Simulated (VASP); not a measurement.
# KMnF3 (Pm-3m) in VASP: a series of runs

The runs below take KMnF3 through single point, with PBEsol+U.

Program: VASP 6.6.1. These are calculated values, not measurements. Logs are shortened: lines on timing, memory, paths and dates and some standing lists are left out, and cuts for length are marked.

### Step 1. The cell of the first run

It takes space group Pm-3m (No. 221, cubic). Conventional cell: a = 4.187 Å, b = 4.187 Å, c = 4.187 Å, α = 90.00°, β = 90.00°, γ = 90.00°. K (site symmetry m-3m) has 12 F at 2.96 Å and 8 Mn at 3.63 Å within 3.9 Å. Mn (site symmetry m-3m) has 6 F at 2.09 Å within 2.8 Å. Within 2.8 Å of F (site symmetry 4/mmm) lie 2 Mn at 2.09 Å.

### Step 2. Single point, PBEsol+U, collinear spin, ferromagnetic start

The input, INCAR:

```
PREC = Accurate
ENCUT = 520
EDIFF = 1E-6
ISMEAR = 0
SIGMA = 0.05
LREAL = F
LASPH = T
NELM = 150
ALGO = Normal
ISIF = 2
LWAVE = F
LCHARG = T
ISPIN = 2
MAGMOM = 0 4.63 0.06 0.06 0.06
LORBIT = 11
LMAXMIX = 4
LDAU = T
LDAUTYPE = 2
LDAUL = -1 2 -1
LDAUU = 0 4 0
LDAUJ = 0 0 0
LDAUPRINT = 1
GGA = PS
LELF = T
LVHAR = T
NBANDS = 34
```

The input, KPOINTS:

```
regular mesh
0
Gamma
  5 5 5
```

The input, POSCAR:

```
KMnF3
1.0
    4.1868998500      0.0000000000      0.0000000000
    0.0000000000      4.1868998500      0.0000000000
    0.0000000000      0.0000000000      4.1868998500
K Mn F
1 1 3
Direct
    0.5000000000      0.5000000000      0.5000000000
    0.0000000000      0.0000000000      0.0000000000
    0.5000000000      0.0000000000      0.0000000000
    0.0000000000      0.5000000000      0.0000000000
    0.0000000000      0.0000000000      0.5000000000
```

Potentials or basis: VASP PAW PBE potentials, release 64 (K_sv, Mn_pv, F).

Started as:

```console
$ cat potpaw_PBE.64/K_sv/POTCAR potpaw_PBE.64/Mn_pv/POTCAR potpaw_PBE.64/F/POTCAR > POTCAR
$ mpirun -np 1 vasp_std > vasp.out
```

OUTCAR:

```text
PREC = Accurate
   ENCUT = 520
   EDIFF = 1E-6
   ISMEAR = 0
   LREAL = F
   LASPH = T
   NELM = 150
   ISIF = 2
   ISPIN = 2
   LORBIT = 11
   GGA = PS

 ion  position               nearest neighbor table
   1  0.500  0.500  0.500-
   2  0.000  0.000  0.000-   3 2.09   4 2.09   5 2.09   5 2.09   4 2.09   3 2.09
   3  0.500  0.000  0.000-   2 2.09   2 2.09
   4  0.000  0.500  0.000-   2 2.09   2 2.09
   5  0.000  0.000  0.500-   2 2.09   2 2.09

  LATTYP: Found a simple cubic cell.
 ALAT       =     4.1868998500

  Lattice vectors:

 A1 = (   4.1868998500,   0.0000000000,   0.0000000000)
 A2 = (   0.0000000000,   4.1868998500,   0.0000000000)
 A3 = (   0.0000000000,   0.0000000000,   4.1868998500)

Analysis of symmetry for initial positions (statically):
=====================================================================
 Subroutine PRICEL returns:
 Original cell was already a primitive cell.

 Routine SETGRP: Setting up the symmetry group for a
 simple cubic supercell.

 Subroutine GETGRP returns: Found 48 space group operations
 (whereof 48 operations were pure point group operations)
 out of a pool of 48 trial point group operations.

The static configuration has the point symmetry O_h .

Analysis of symmetry for dynamics (positions and initial velocities):
=====================================================================
 Subroutine PRICEL returns:
 Original cell was already a primitive cell.

 Routine SETGRP: Setting up the symmetry group for a
 simple cubic supercell.

 Subroutine GETGRP returns: Found 48 space group operations
 (whereof 48 operations were pure point group operations)
 out of a pool of 48 trial point group operations.

The dynamic configuration has the point symmetry O_h .

Analysis of structural, dynamic, and magnetic symmetry:
=====================================================================
 Subroutine PRICEL returns:
 Original cell was already a primitive cell.

 Routine SETGRP: Setting up the symmetry group for a
 simple cubic supercell.

 Subroutine GETGRP returns: Found 48 space group operations
 (whereof 48 operations were pure point group operations)
 out of a pool of 48 trial point group operations.

The overall configuration has the point symmetry O_h .

 Subroutine INISYM returns: Found 48 space group operations
 (whereof 48 operations are pure point group operations),
 and found     1 'primitive' translations

----------------------------------------------------------------------------------------

                                     Primitive cell

  volume of cell :      73.3969

  direct lattice vectors                    reciprocal lattice vectors
     4.186899850  0.000000000  0.000000000     0.238840201  0.000000000  0.000000000
     0.000000000  4.186899850  0.000000000     0.000000000  0.238840201  0.000000000
     0.000000000  0.000000000  4.186899850     0.000000000  0.000000000  0.238840201

  length of vectors
     4.186899850  4.186899850  4.186899850     0.238840201  0.238840201  0.238840201

  position of ions in fractional coordinates (direct lattice)
     0.500000000  0.500000000  0.500000000
     0.000000000  0.000000000  0.000000000
     0.500000000  0.000000000  0.000000000
     0.000000000  0.500000000  0.000000000
     0.000000000  0.000000000  0.500000000

  ion indices of the primitive-cell ions
   primitive index   ion index
                 1           1
                 2           2
                 3           3
                 4           4
                 5           5

----------------------------------------------------------------------------------------

 KPOINTS: regular mesh

Automatic generation of k-mesh.
 Grid dimensions read from file:
 generate k-points for:    5    5    5

 Generating k-lattice:

  Cartesian coordinates                     Fractional coordinates (reciprocal lattice)
     0.047768040  0.000000000  0.000000000     0.200000000  0.000000000  0.000000000
     0.000000000  0.047768040  0.000000000     0.000000000  0.200000000  0.000000000
     0.000000000  0.000000000  0.047768040     0.000000000  0.000000000  0.200000000

  Length of vectors
     0.047768040  0.047768040  0.047768040

  Shift w.r.t. Gamma in fractional coordinates (k-lattice)
     0.000000000  0.000000000  0.000000000

 Subroutine IBZKPT returns following result:
[... 26 lines left out ...]
   ISTART =      0    job   : 0-new  1-cont  2-samecut
   ICHARG =      2    charge: 1-file 2-atom 10-const
   ISPIN  =      2    spin polarized calculation?
   LNONCOLLINEAR =      F non collinear calculations
   LSORBIT =      F    spin-orbit coupling
   LASPH  =      T    aspherical Exc in radial PAW
   ENCUT  =  520.0 eV  38.22 Ry    6.18 a.u.   7.78  7.78  7.78*2*pi/ulx,y,z
   NELM   =    150;   NELMIN=  2; NELMDL= -5     # of ELM steps
   EDIFF  = 0.1E-05   stopping-criterion for ELM
   LREAL  =      F    real-space projection
   EDIFFG = 0.1E-04   stopping-criterion for IOM
   NSW    =      0    number of steps for IOM
   IBRION =     -1    ionic relax: 0-MD 1-quasi-New 2-CG
   NFREE  =      0    steps in history (QN), initial steepest desc. (CG)
   ISIF   =      2    stress and relaxation
   ISYM   =      2    0-nonsym 1-usesym 2-fastsym
   POTIM  = 0.5000    time-step for ionic-motion
   TEBEG  =    0.0;   TEEND  =   0.0 temperature during run
   PSTRESS=    0.0 pullay stress
   NELECT =      43.0000    total number of electrons
   NUPDOWN=      -1.0000    fix difference up-down
   EMIN   =  10.00;   EMAX   =-10.00  energy-range for DOS
   EFERMI =   0.00;   METHOD = LEGACY
   ISMEAR =     0;   SIGMA  =   0.05  broadening in eV -4-tet -1-fermi 0-gaus
   EFERMI_NEDOS =   21; number of points for ismear=-14 and -15
   IALGO  =     38    algorithm
   IMIX   =      4    mixing-type and parameters
     AMIX     =   0.40;   BMIX     =  1.00
     AMIX_MAG =   1.60;   BMIX_MAG =  1.00
  volume/ion in A,a.u.               =      14.68        99.06
  Fermi-wavevector in a.u.,A,eV,Ry     =   1.369846  2.588634 25.531034  1.876478
  Thomas-Fermi vector in A             =   2.495685
   LORBIT       =     11    0 simple, 1 ext, 2 COOP (PROOUT), +10 PAW based schemes
 LDA+U is selected, type is set to LDAUTYPE =  2
   angular momentum for each species LDAUL =    -1    2   -1
   U (eV)           for each species LDAUU =   0.0  4.0  0.0
   J (eV)           for each species LDAUJ =   0.0  0.0  0.0
   GGA     = PS    functional components
   LHFCALC =     F    Hartree Fock is set to
   AEXX    =    0.0000 exact exchange contribution
   IVDW    =     0    specifies the selected vdW correction
   LEPSILON=     F    determine dielectric tensor
   LRPA    =     F    only Hartree local field effects (RPA)
 spin polarized calculation
 Gauss-broadening in eV      SIGMA  =   0.05
  energy-cutoff  :      520.00
  volume of cell :       73.40
 maximum number of plane-waves:      1993
 NGX is ok and might be reduce to    32
   NGX = 15   NGY = 15   NGZ = 15

atom =   2  type =  2  l = 2

 onsite density matrix

spin component  1

  0.9464 -0.0000  0.0000  0.0000 -0.0000
 -0.0000  0.9464  0.0000 -0.0000  0.0000
  0.0000  0.0000  0.9869  0.0000 -0.0000
  0.0000 -0.0000  0.0000  0.9464 -0.0000
 -0.0000  0.0000 -0.0000 -0.0000  0.9869

spin component  2

  0.0168  0.0000 -0.0000 -0.0000 -0.0000
  0.0000  0.0168 -0.0000  0.0000  0.0000
 -0.0000 -0.0000  0.0650 -0.0000  0.0000
 -0.0000  0.0000 -0.0000  0.0168  0.0000
 -0.0000  0.0000  0.0000  0.0000  0.0650

 occupancies and eigenvectors

  o =  0.0168  v =  0.0000  0.0000  0.0000  0.0000  0.0000  0.0000  0.0034  0.0000 -1.0000  0.0000      0.0000  0.0000  0.0000  0.0000  0.0000  0.0000  0.0000  0.0000  0.0000  0.0000
  o =  0.0168  v =  0.0000  0.0000  0.0000  0.0000  0.0000  0.0000  1.0000 -0.0000  0.0034 -0.0000      0.0000  0.0000  0.0000  0.0000  0.0000  0.0000  0.0000  0.0000  0.0000  0.0000
  o =  0.0168  v =  0.0000  0.0000  0.0000  0.0000  0.0000  1.0000  0.0000  0.0000  0.0000  0.0000      0.0000  0.0000  0.0000  0.0000  0.0000  0.0000  0.0000  0.0000  0.0000  0.0000
  o =  0.0650  v =  0.0000  0.0000  0.0000  0.0000  0.0000  0.0000  0.0000 -0.0089  0.0000  1.0000      0.0000  0.0000  0.0000  0.0000  0.0000  0.0000  0.0000  0.0000  0.0000  0.0000
  o =  0.0650  v =  0.0000  0.0000  0.0000  0.0000  0.0000  0.0000 -0.0000 -1.0000 -0.0000 -0.0089      0.0000  0.0000  0.0000  0.0000  0.0000  0.0000  0.0000  0.0000  0.0000  0.0000
  o =  0.9464  v =  1.0000  0.0000  0.0000  0.0000  0.0000  0.0000  0.0000  0.0000  0.0000  0.0000      0.0000  0.0000  0.0000  0.0000  0.0000  0.0000  0.0000  0.0000  0.0000  0.0000
  o =  0.9464  v =  0.0000  0.9777 -0.0000  0.2102  0.0000  0.0000  0.0000  0.0000  0.0000  0.0000      0.0000  0.0000  0.0000  0.0000  0.0000  0.0000  0.0000  0.0000  0.0000  0.0000
  o =  0.9464  v =  0.0000  0.2102 -0.0000 -0.9777 -0.0000  0.0000  0.0000  0.0000  0.0000  0.0000      0.0000  0.0000  0.0000  0.0000  0.0000  0.0000  0.0000  0.0000  0.0000  0.0000
  o =  0.9869  v =  0.0000 -0.0000 -0.9999  0.0000 -0.0172  0.0000  0.0000  0.0000  0.0000  0.0000      0.0000  0.0000  0.0000  0.0000  0.0000  0.0000  0.0000  0.0000  0.0000  0.0000
  o =  0.9869  v =  0.0000  0.0000  0.0172  0.0000 -0.9999  0.0000  0.0000  0.0000  0.0000  0.0000      0.0000  0.0000  0.0000  0.0000  0.0000  0.0000  0.0000  0.0000  0.0000  0.0000

 number of electron      42.9999947 magnetization       4.9999947

 Free energy of the ion-electron system (eV)
  ---------------------------------------------------
  ext. energy  EPLUGINS =         0.00000000
  ---------------------------------------------------
  free energy    TOTEN  =       -28.44266316 eV

  energy without entropy =      -28.44266316  energy(sigma->0) =      -28.44266316

 E-fermi :   1.8451     XC(G=0):  -9.6631

 val. band max:        1.5560220130   @ k =   0.4000   0.4000   0.0000
 cond. band min:       4.1789023477   @ k =   0.0000   0.0000   0.0000
 fundamental gap:      2.6228803347
 Fermi energy:         1.8450591939

 spin component 1

 k-point     1 :       0.0000    0.0000    0.0000
  band No.  band energies     occupation
      1     -47.1396      1.00000
      2     -47.1396      1.00000
      3     -47.1396      1.00000
      4     -27.4895      1.00000
      5     -21.4619      1.00000
      6     -21.0496      1.00000
[... 349 lines left out ...]
     32      12.2553      0.00000
     33      12.7439      0.00000
 Fermi energy:         1.8450591939

 spin component 2

 k-point     1 :       0.0000    0.0000    0.0000
  band No.  band energies     occupation
      1     -42.1647      1.00000
      2     -42.1647      1.00000
      3     -42.1647      1.00000
      4     -27.4894      1.00000
      5     -21.3384      1.00000
      6     -20.8868      1.00000
[... 349 lines left out ...]
     32      12.6237      0.00000
     33      12.9811      0.00000
 [bands above 33 left out]

------------------------ aborting loop because EDIFF is reached ----------------------------------------

  FORCE on cell =-STRESS in cart. coord.  units (eV):
  Direction    XX          YY          ZZ          XY          YZ          ZX
  --------------------------------------------------------------------------------------
  -------------------------------------------------------------------------------------
  Total        0.1969332      0.1969332      0.1969332     -0.0000000      0.0000000     -0.0000000
  in kB        4.2988442      4.2988442      4.2988442     -0.0000000      0.0000000     -0.0000000
  external PRESSURE =       4.2988442 kB  Pullay stress =       0.0000000 kB

 VOLUME and BASIS-vectors are now :
 -----------------------------------------------------------------------------
  energy-cutoff  :      520.00
  volume of cell :       73.40
      direct lattice vectors                 reciprocal lattice vectors
     4.186899850  0.000000000  0.000000000     0.238840201  0.000000000  0.000000000
     0.000000000  4.186899850  0.000000000     0.000000000  0.238840201  0.000000000
     0.000000000  0.000000000  4.186899850     0.000000000  0.000000000  0.238840201

 POSITION                                       TOTAL-FORCE (eV/Angst)
 -----------------------------------------------------------------------------------
      2.09345      2.09345      2.09345         0.000000      0.000000      0.000000
      0.00000      0.00000      0.00000         0.000000      0.000000      0.000000
      2.09345      0.00000      0.00000         0.000000      0.000000      0.000000
      0.00000      2.09345      0.00000         0.000000      0.000000      0.000000
      0.00000      0.00000      2.09345         0.000000      0.000000      0.000000
 -----------------------------------------------------------------------------------
    total drift:                                0.000000      0.000000     -0.000000

  FREE ENERGIE OF THE ION-ELECTRON SYSTEM (eV)
  ---------------------------------------------------
  free  energy   TOTEN  =       -28.4426631643 eV

  energy  without entropy=      -28.4426631643  energy(sigma->0) =      -28.44266316

 total charge

# of ion       s       p       d       tot
------------------------------------------
    1        1.951   5.569   0.019   7.539
    2        0.180   6.171   4.973  11.323
    3        1.730   4.358   0.000   6.088
    4        1.730   4.358   0.000   6.088
    5        1.730   4.358   0.000   6.088
--------------------------------------------------
tot          7.321  24.813   4.992  37.126

 magnetization (x)

# of ion       s       p       d       tot
------------------------------------------
    1       -0.000   0.000  -0.000   0.000
    2        0.025   0.026   4.623   4.673
    3        0.005   0.038   0.000   0.043
    4        0.005   0.038   0.000   0.043
    5        0.005   0.038   0.000   0.043
--------------------------------------------------
tot          0.040   0.139   4.623   4.802
```

It took 92 s on 1 thread of Intel Xeon 8259CL, shared host; peak memory 0.22 GiB.

What came out:

```
Free energy                                           : -28.4427 eV
Pressure                                              : 0.4 GPa
Band gap on the k mesh                                : 2.62 eV (least direct gap 5.05 eV)
Net moment                                            : 5.00 μB per cell
Site moments                                          : K +0.00; Mn +4.67; F +0.04 μB
Valence electrons inside the program's atomic spheres : K 7.54; Mn 11.32; F 6.09
```

Levels at points of the mesh, in eV from the valence-band top:
Spin up:
```csv
k point,band 21,band 22,band 23,band 24,band 25,band 26,band 27,band 28
"(0.00, 0.00, 0.00)",-2.94,-2.94,-2.48,-2.48,2.62,6.53,6.53,8.85
```
Spin down:
| k point | band 16 | band 17 | band 18 | band 19 | band 20 | band 21 | band 22 | band 23 |
| --- | --- | --- | --- | --- | --- | --- | --- | --- |
| (0.00, 0.00, 0.00) | -3.76 | -3.58 | -3.58 | -3.58 | 3.19 | 4.61 | 4.61 | 4.61 |

Eigenvalues of the final occupation matrices:
| site | spin | trace | eigenvalues |
| --- | --- | --- | --- |
| site 2 d | 1 | 4.81 | 0.95 0.95 0.95 0.99 0.99 |
| site 2 d | 2 | 0.18 | 0.02 0.02 0.02 0.07 0.07 |

Caveat: the PAW data sets were made with another functional, which shifts forces and pressure a little; an odd mesh through Γ misses points on the zone boundary, where band edges can lie; a cell with one magnetic atom can't hold antiferromagnetic order, which such compounds often take. The state reached can hang on the start; a lower one may exist.

### Step 3. Single point, PBEsol+U, collinear spin, ferromagnetic start

The input, INCAR:

```
ALGO = Normal ; EDIFF = 1E-6
ENCUT = 520 ; GGA = PS
ISIF = 2 ; ISMEAR = 0
ISPIN = 2 ; LASPH = True
LCHARG = False ; LDAU = True
LDAUJ = 0 0 0 ; LDAUL = -1 2 -1
LDAUPRINT = 1 ; LDAUTYPE = 2
LDAUU = 0 4 0 ; LMAXMIX = 4
LORBIT = 11 ; LREAL = False
LWAVE = False ; MAGMOM = 0 0.95 0 -0.03 0
NBANDS = 34 ; NELM = 150
PREC = Accurate ; SIGMA = 0.05
```

The input, KPOINTS:

```
k-points
0
Gamma
  5 5 5
```

POSCAR is that of step 2.

Potentials or basis: VASP PAW PBE potentials, release 64 (K_sv, Mn_pv, F).

Started as:

```console
$ cat potpaw_PBE.64/K_sv/POTCAR potpaw_PBE.64/Mn_pv/POTCAR potpaw_PBE.64/F/POTCAR > POTCAR
$ mpirun -np 1 vasp_std > vasp.out
```

Wall time 2.4 min (1 thread of Intel Xeon 8259CL, shared host); peak memory 0.24 GiB.

It converged, with:

```
Free energy                                           : -28.4427 eV
Pressure                                              : 0.4 GPa
Band gap on the k mesh                                : 2.62 eV (least direct gap 5.05 eV)
Net moment                                            : 5.00 μB per cell
Site moments                                          : K +0.00; Mn +4.67; F +0.04 μB
Valence electrons inside the program's atomic spheres : K 7.54; Mn 11.32; F 6.09
```

Levels at points of the mesh, in eV from the valence-band top:
Spin up:
| k point | band 22 | band 23 | band 24 | band 25 | band 26 | band 27 |
| --- | --- | --- | --- | --- | --- | --- |
| (0.00, 0.00, 0.00) | -2.94 | -2.48 | -2.48 | 2.62 | 6.53 | 6.53 |
Spin down:
```tsv
k point	band 16	band 17	band 18	band 19	band 20	band 21	band 22	band 23
(0.00, 0.00, 0.00)	-3.76	-3.58	-3.58	-3.58	3.19	4.61	4.61	4.61
```

Eigenvalues of the final occupation matrices:
| site | spin | trace | eigenvalues |
| --- | --- | --- | --- |
| site 2 d | 1 | 4.81 | 0.95 0.95 0.95 0.99 0.99 |
| site 2 d | 2 | 0.18 | 0.02 0.02 0.02 0.07 0.07 |

Caveat: the PAW data sets were made with another functional, which shifts forces and pressure a little; an odd mesh through Γ misses points on the zone boundary, where band edges can lie; a cell with one magnetic atom can't hold antiferromagnetic order, which such compounds often take. The state reached can hang on the start; a lower one may exist.
